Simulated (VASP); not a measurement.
# RbVF3 (Pm-3m) in VASP: single point with r2SCAN

Aim: the single point of RbVF3 with r2SCAN.

Everything below comes from runs of VASP 6.6.1. Logs are shortened: lines on timing, memory, paths and dates and some standing lists are left out, and cuts for length are marked.

**1. The cell of the first run**

It takes space group Pm-3m (No. 221, cubic). The conventional cell has a = 4.182 Å, b = 4.182 Å, c = 4.182 Å, α = 90.00°, β = 90.00°, γ = 90.00°. Rb (site symmetry m-3m) has 12 F at 2.96 Å and 8 V at 3.62 Å within 3.9 Å. V (site symmetry m-3m) has 6 F at 2.09 Å within 2.8 Å. F (site symmetry 4/mmm) has 2 V at 2.09 Å within 2.8 Å. Within 2.8 Å of F (site symmetry 4/mmm) lie 2 V at 2.09 Å.

**2. Single point, r2SCAN**

Contents of POSCAR:

```
RbVF3
1.0
    8.3640000000      0.0000000000      0.0000000000
    0.0000000000      4.1820000000      0.0000000000
    0.0000000000      0.0000000000      4.1820000000
Rb V F
2 2 6
Direct
    0.0000000000      0.0000000000      0.0000000000
    0.5000000000      0.0000000000      0.0000000000
    0.2500000000      0.5000000000      0.5000000000
    0.7500000000      0.5000000000      0.5000000000
    0.2500000000      0.5000000000      0.0000000000
    0.0000000000      0.5000000000      0.5000000000
    0.2500000000      0.0000000000      0.5000000000
    0.7500000000      0.5000000000      0.0000000000
    0.5000000000      0.5000000000      0.5000000000
    0.7500000000      0.0000000000      0.5000000000
```

Contents of INCAR.step1:

```
SYSTEM = RbVF3
PREC = Accurate ; ENCUT = 520
ISMEAR = -1 ; SIGMA = 0.05
LREAL = .False. ; LASPH = .True.
NELM = 100 ; NBANDS = 54
GGA = PE ; ALGO = Normal
EDIFF = 1E-4 ; LWAVE = .True.
LCHARG = .False.
```

Contents of INCAR.step2:

```
SYSTEM = RbVF3
PREC = Accurate ; ENCUT = 520
EDIFF = 1E-6 ; ISMEAR = -1
SIGMA = 0.05 ; LREAL = .False.
LASPH = .True. ; NELM = 100
ALGO = Normal ; ISIF = 2
LWAVE = .False. ; LCHARG = .True.
METAGGA = R2SCAN ; LMIXTAU = .True.
LELF = .True. ; LVHAR = .True.
NBANDS = 54 ; ISTART = 1
```

Contents of KPOINTS:

```
Automatic mesh
0
Gamma
  4 7 7
  0 0 0
```

Potentials or basis: VASP PAW PBE potentials, release 64 (Rb_sv, V_sv, F).

Launch:

```sh
$ cat potpaw_PBE.64/Rb_sv/POTCAR potpaw_PBE.64/V_sv/POTCAR potpaw_PBE.64/F/POTCAR > POTCAR
$ cp INCAR.step1 INCAR
$ mpirun -np 1 vasp_std > vasp.out
$ cp INCAR.step2 INCAR
$ mpirun -np 1 vasp_std > vasp.out
```

OUTCAR:

```text
SYSTEM = RbVF3
   PREC = Accurate
   ENCUT = 520
   EDIFF = 1E-6
   ISMEAR = -1
   LREAL = .False.
   LASPH = .True.
   NELM = 100
   ISIF = 2
   METAGGA = R2SCAN
   ISTART = 1

 ion  position               nearest neighbor table
   1  0.000  0.000  0.000-   5 2.96   6 2.96   7 2.96   8 2.96  10 2.96   6 2.96   7 2.96  10 2.96
                             5 2.96   6 2.96   8 2.96   6 2.96   3 3.62   4 3.62   4 3.62   4 3.62
   2  0.500  0.000  0.000-   5 2.96   7 2.96   8 2.96   9 2.96  10 2.96   7 2.96   9 2.96  10 2.96
                             5 2.96   8 2.96   9 2.96   9 2.96   3 3.62   4 3.62   4 3.62   4 3.62
   3  0.250  0.500  0.500-   5 2.09   6 2.09   7 2.09   9 2.09   5 2.09   7 2.09   1 3.62   2 3.62
                             1 3.62   1 3.62   2 3.62   2 3.62   1 3.62   2 3.62
   4  0.750  0.500  0.500-   6 2.09   8 2.09   9 2.09  10 2.09   8 2.09  10 2.09   1 3.62   2 3.62
                             1 3.62   1 3.62   2 3.62   2 3.62   1 3.62   2 3.62
   5  0.250  0.500  0.000-   3 2.09   3 2.09   1 2.96   2 2.96   1 2.96   2 2.96
   6  0.000  0.500  0.500-   3 2.09   4 2.09   1 2.96   1 2.96   1 2.96   1 2.96
   7  0.250  0.000  0.500-   3 2.09   3 2.09   1 2.96   1 2.96   2 2.96   2 2.96
   8  0.750  0.500  0.000-   4 2.09   4 2.09   1 2.96   2 2.96   1 2.96   2 2.96
   9  0.500  0.500  0.500-   3 2.09   4 2.09   2 2.96   2 2.96   2 2.96   2 2.96
  10  0.750  0.000  0.500-   4 2.09   4 2.09   1 2.96   1 2.96   2 2.96   2 2.96

  LATTYP: Found a simple tetragonal cell.
 ALAT       =     4.1820000000
 C/A-ratio  =     2.0000000000

  Lattice vectors:

 A1 = (   0.0000000000,   4.1820000000,   0.0000000000)
 A2 = (   0.0000000000,   0.0000000000,   4.1820000000)
 A3 = (   8.3640000000,   0.0000000000,   0.0000000000)

Analysis of symmetry for initial positions (statically):
=====================================================================
 Subroutine PRICEL returns following result:

  LATTYP: Found a simple cubic cell.
 ALAT       =     4.1820000000

  Lattice vectors:

 A1 = (   4.1820000000,   0.0000000000,   0.0000000000)
 A2 = (   0.0000000000,   4.1820000000,   0.0000000000)
 A3 = (   0.0000000000,   0.0000000000,   4.1820000000)

   2 primitive cells build up your supercell.

 Routine SETGRP: Setting up the symmetry group for a
 simple tetragonal supercell.

 Subroutine GETGRP returns: Found 16 space group operations
 (whereof 16 operations were pure point group operations)
 out of a pool of 16 trial point group operations.

The static configuration has the point symmetry D_4h.

Analysis of symmetry for dynamics (positions and initial velocities):
=====================================================================
 Subroutine PRICEL returns following result:

  LATTYP: Found a simple cubic cell.
 ALAT       =     4.1820000000

  Lattice vectors:

 A1 = (   4.1820000000,   0.0000000000,   0.0000000000)
 A2 = (   0.0000000000,   4.1820000000,   0.0000000000)
 A3 = (   0.0000000000,   0.0000000000,   4.1820000000)

   2 primitive cells build up your supercell.

 Routine SETGRP: Setting up the symmetry group for a
 simple tetragonal supercell.

 Subroutine GETGRP returns: Found 16 space group operations
 (whereof 16 operations were pure point group operations)
 out of a pool of 16 trial point group operations.

The dynamic configuration has the point symmetry D_4h.

 Subroutine INISYM returns: Found 16 space group operations
 (whereof 16 operations are pure point group operations),
 and found     2 'primitive' translations

----------------------------------------------------------------------------------------

                                     Primitive cell

  volume of cell :      73.1395

  direct lattice vectors                    reciprocal lattice vectors
     4.182000000  0.000000000  0.000000000     0.239120038  0.000000000  0.000000000
     0.000000000  4.182000000  0.000000000     0.000000000  0.239120038  0.000000000
     0.000000000  0.000000000  4.182000000     0.000000000  0.000000000  0.239120038

  length of vectors
     4.182000000  4.182000000  4.182000000     0.239120038  0.239120038  0.239120038

  position of ions in fractional coordinates (direct lattice)
     0.000000000  0.000000000  0.000000000
     0.500000000  0.500000000  0.500000000
     0.500000000  0.500000000  0.000000000
     0.000000000  0.500000000  0.500000000
     0.500000000  0.000000000  0.500000000

  ion indices of the primitive-cell ions
   primitive index   ion index
                 1           1
                 2           3
                 3           5
                 4           6
                 5           7

----------------------------------------------------------------------------------------

 KPOINTS: Automatic mesh

Automatic generation of k-mesh.
 Grid dimensions read from file:
 generate k-points for:    4    7    7

 Generating k-lattice:

  Cartesian coordinates                     Fractional coordinates (reciprocal lattice)
     0.029890005  0.000000000  0.000000000     0.250000000  0.000000000  0.000000000
     0.000000000  0.034160005  0.000000000     0.000000000  0.142857143  0.000000000
     0.000000000  0.000000000  0.034160005     0.000000000  0.000000000  0.142857143

  Length of vectors
     0.029890005  0.034160005  0.034160005

  Shift w.r.t. Gamma in fractional coordinates (k-lattice)
     0.000000000  0.000000000  0.000000000

 Subroutine IBZKPT returns following result:
 ===========================================

 Found     30 irreducible k-points:

 Following reciprocal coordinates:
            Coordinates               Weight
  0.000000  0.000000  0.000000      1.000000
  0.250000  0.000000  0.000000      2.000000
  0.500000  0.000000  0.000000      1.000000
  0.000000  0.142857  0.000000      4.000000
  0.250000  0.142857  0.000000      8.000000
  0.500000  0.142857  0.000000      4.000000
[... 16 lines left out ...]
  0.250000  0.285714  0.285714      8.000000
  0.500000  0.285714  0.285714      4.000000
 [... further k-points ...]
   k-points           NKPTS =     30   k-points in BZ     NKDIM =     30   number of bands    NBANDS=     54
   number of dos      NEDOS =    301   number of ions     NIONS =     10
   total plane-waves  NPLWV =  65536
   dimension x,y,z NGX =    64 NGY =   32 NGZ =   32
   dimension x,y,z NGXF=   128 NGYF=   64 NGZF=   64
   ions per type =               2   2   6
   NGX,Y,Z   is equivalent  to a cutoff of  12.72, 12.72, 12.72 a.u.
   NGXF,Y,Z  is equivalent  to a cutoff of  25.44, 25.44, 25.44 a.u.
 SYSTEM =  RbVF3
   PREC   = accura    normal or accurate (medium, high low for compatibility)
   ISTART =      1    job   : 0-new  1-cont  2-samecut
   ICHARG =      0    charge: 1-file 2-atom 10-const
   ISPIN  =      1    spin polarized calculation?
   LNONCOLLINEAR =      F non collinear calculations
   LSORBIT =      F    spin-orbit coupling
   LASPH  =      T    aspherical Exc in radial PAW
   ENCUT  =  520.0 eV  38.22 Ry    6.18 a.u.  15.55  7.78  7.78*2*pi/ulx,y,z
   NELM   =    100;   NELMIN=  2; NELMDL=  0     # of ELM steps
   EDIFF  = 0.1E-05   stopping-criterion for ELM
   LREAL  =      F    real-space projection
   EDIFFG = 0.1E-04   stopping-criterion for IOM
   NSW    =      0    number of steps for IOM
   IBRION =     -1    ionic relax: 0-MD 1-quasi-New 2-CG
   NFREE  =      0    steps in history (QN), initial steepest desc. (CG)
   ISIF   =      2    stress and relaxation
   ISYM   =      2    0-nonsym 1-usesym 2-fastsym
   POTIM  = 0.5000    time-step for ionic-motion
   TEBEG  =    0.0;   TEEND  =   0.0 temperature during run
   PSTRESS=    0.0 pullay stress
   NELECT =      86.0000    total number of electrons
   NUPDOWN=      -1.0000    fix difference up-down
   EMIN   =  10.00;   EMAX   =-10.00  energy-range for DOS
   EFERMI =   0.00;   METHOD = LEGACY
   ISMEAR =    -1;   SIGMA  =   0.05  broadening in eV -4-tet -1-fermi 0-gaus
   EFERMI_NEDOS =   21; number of points for ismear=-14 and -15
   IALGO  =     38    algorithm
   IMIX   =      4    mixing-type and parameters
     AMIX     =   0.40;   BMIX     =  1.00
     AMIX_MAG =   1.60;   BMIX_MAG =  1.00
  volume/ion in A,a.u.               =      14.63        98.71
  Fermi-wavevector in a.u.,A,eV,Ry     =   1.371451  2.591667 25.590896  1.880878
  Thomas-Fermi vector in A             =   2.497147
   LORBIT       =      0    0 simple, 1 ext, 2 COOP (PROOUT), +10 PAW based schemes
   METAGGA = R2SCAN    functional components
   LHFCALC =     F    Hartree Fock is set to
   AEXX    =    0.0000 exact exchange contribution
   IVDW    =     0    specifies the selected vdW correction
   LEPSILON=     F    determine dielectric tensor
   LRPA    =     F    only Hartree local field effects (RPA)
 non-spin polarized calculation
  energy-cutoff  :      520.00
  volume of cell :      146.28
 maximum number of plane-waves:      3970
 NGX is ok and might be reduce to    64
   NGX = 31   NGY = 15   NGZ = 15

 number of electron      85.9999976 magnetization

 Free energy of the ion-electron system (eV)
  ---------------------------------------------------
  ext. energy  EPLUGINS =         0.00000000
  ---------------------------------------------------
  free energy    TOTEN  =      -100.56120764 eV

  energy without entropy =     -100.41707925  energy(sigma->0) =     -100.48914345

 E-fermi :   5.1355     XC(G=0): -10.4372

 val. band max:        5.1320443307   @ k =   0.5000   0.4286   0.0000
 cond. band min:       5.1366291779   @ k =   0.0000   0.4286   0.1429
 fundamental gap:      0.0045848472
 Fermi energy:         5.1355286374

 k-point     1 :       0.0000    0.0000    0.0000
  band No.  band energies     occupation
      1     -62.3173      2.00000
      2     -62.3169      2.00000
      3     -35.1744      2.00000
      4     -35.1413      2.00000
      5     -35.1412      2.00000
      6     -35.1410      2.00000
[... 46 lines left out ...]
     53       8.8275      0.00000
     54       8.8275      0.00000
[... 1309 lines left out ...]
     53      10.4166      0.00000
     54      10.4173      0.00000

 [... further k-points ...]
[... 5 lines left out ...]
  --------------------------------------------------------------------------------------
  -------------------------------------------------------------------------------------
  Total       -3.5397514     -3.5621860     -3.5621860      0.0000000      0.0000000      0.0000000
  in kB      -38.7704874    -39.0162116    -39.0162116      0.0000000      0.0000000      0.0000000
  external PRESSURE =     -38.9343035 kB  Pullay stress =       0.0000000 kB

 VOLUME and BASIS-vectors are now :
 -----------------------------------------------------------------------------
  energy-cutoff  :      520.00
  volume of cell :      146.28
      direct lattice vectors                 reciprocal lattice vectors
     8.364000000  0.000000000  0.000000000     0.119560019  0.000000000  0.000000000
     0.000000000  4.182000000  0.000000000     0.000000000  0.239120038  0.000000000
     0.000000000  0.000000000  4.182000000     0.000000000  0.000000000  0.239120038

 POSITION                                       TOTAL-FORCE (eV/Angst)
 -----------------------------------------------------------------------------------
      0.00000      0.00000      0.00000        -0.000000      0.000000      0.000000
      4.18200      0.00000      0.00000        -0.000000     -0.000000     -0.000000
      2.09100      2.09100      2.09100        -0.000000      0.000000      0.000000
      6.27300      2.09100      2.09100        -0.000000      0.000000      0.000000
      2.09100      2.09100      0.00000         0.000000      0.000000      0.000000
      0.00000      2.09100      2.09100        -0.000000      0.000000      0.000000
      2.09100      0.00000      2.09100         0.000000      0.000000      0.000000
      6.27300      2.09100      0.00000         0.000000     -0.000000     -0.000000
      4.18200      2.09100      2.09100        -0.000000      0.000000     -0.000000
      6.27300      0.00000      2.09100         0.000000     -0.000000      0.000000
 -----------------------------------------------------------------------------------
    total drift:                                0.000000      0.000000      0.000000

  FREE ENERGIE OF THE ION-ELECTRON SYSTEM (eV)
  ---------------------------------------------------
  free  energy   TOTEN  =      -100.5612076441 eV

  energy  without entropy=     -100.4170792483  energy(sigma->0) =     -100.48914345
```

Run time: 6.8 min. Hardware: 1 thread of Intel Xeon Platinum 8559C (Emerald Rapids), shared host; peak memory 0.37 GiB.

What came out:

* Free energy: -100.5612 eV
* Pressure: -3.9 GPa
* Band gap on the k mesh: zero (bands 43 and 44 overlap by 0.94 eV)

Caveat: the cell stands under tension; the PAW data sets were made with another functional, which shifts forces and pressure a little; the run has no spin polarisation; semilocal functionals often make such compounds metallic where correlation or magnetic order opens a gap, which also shifts bond lengths.
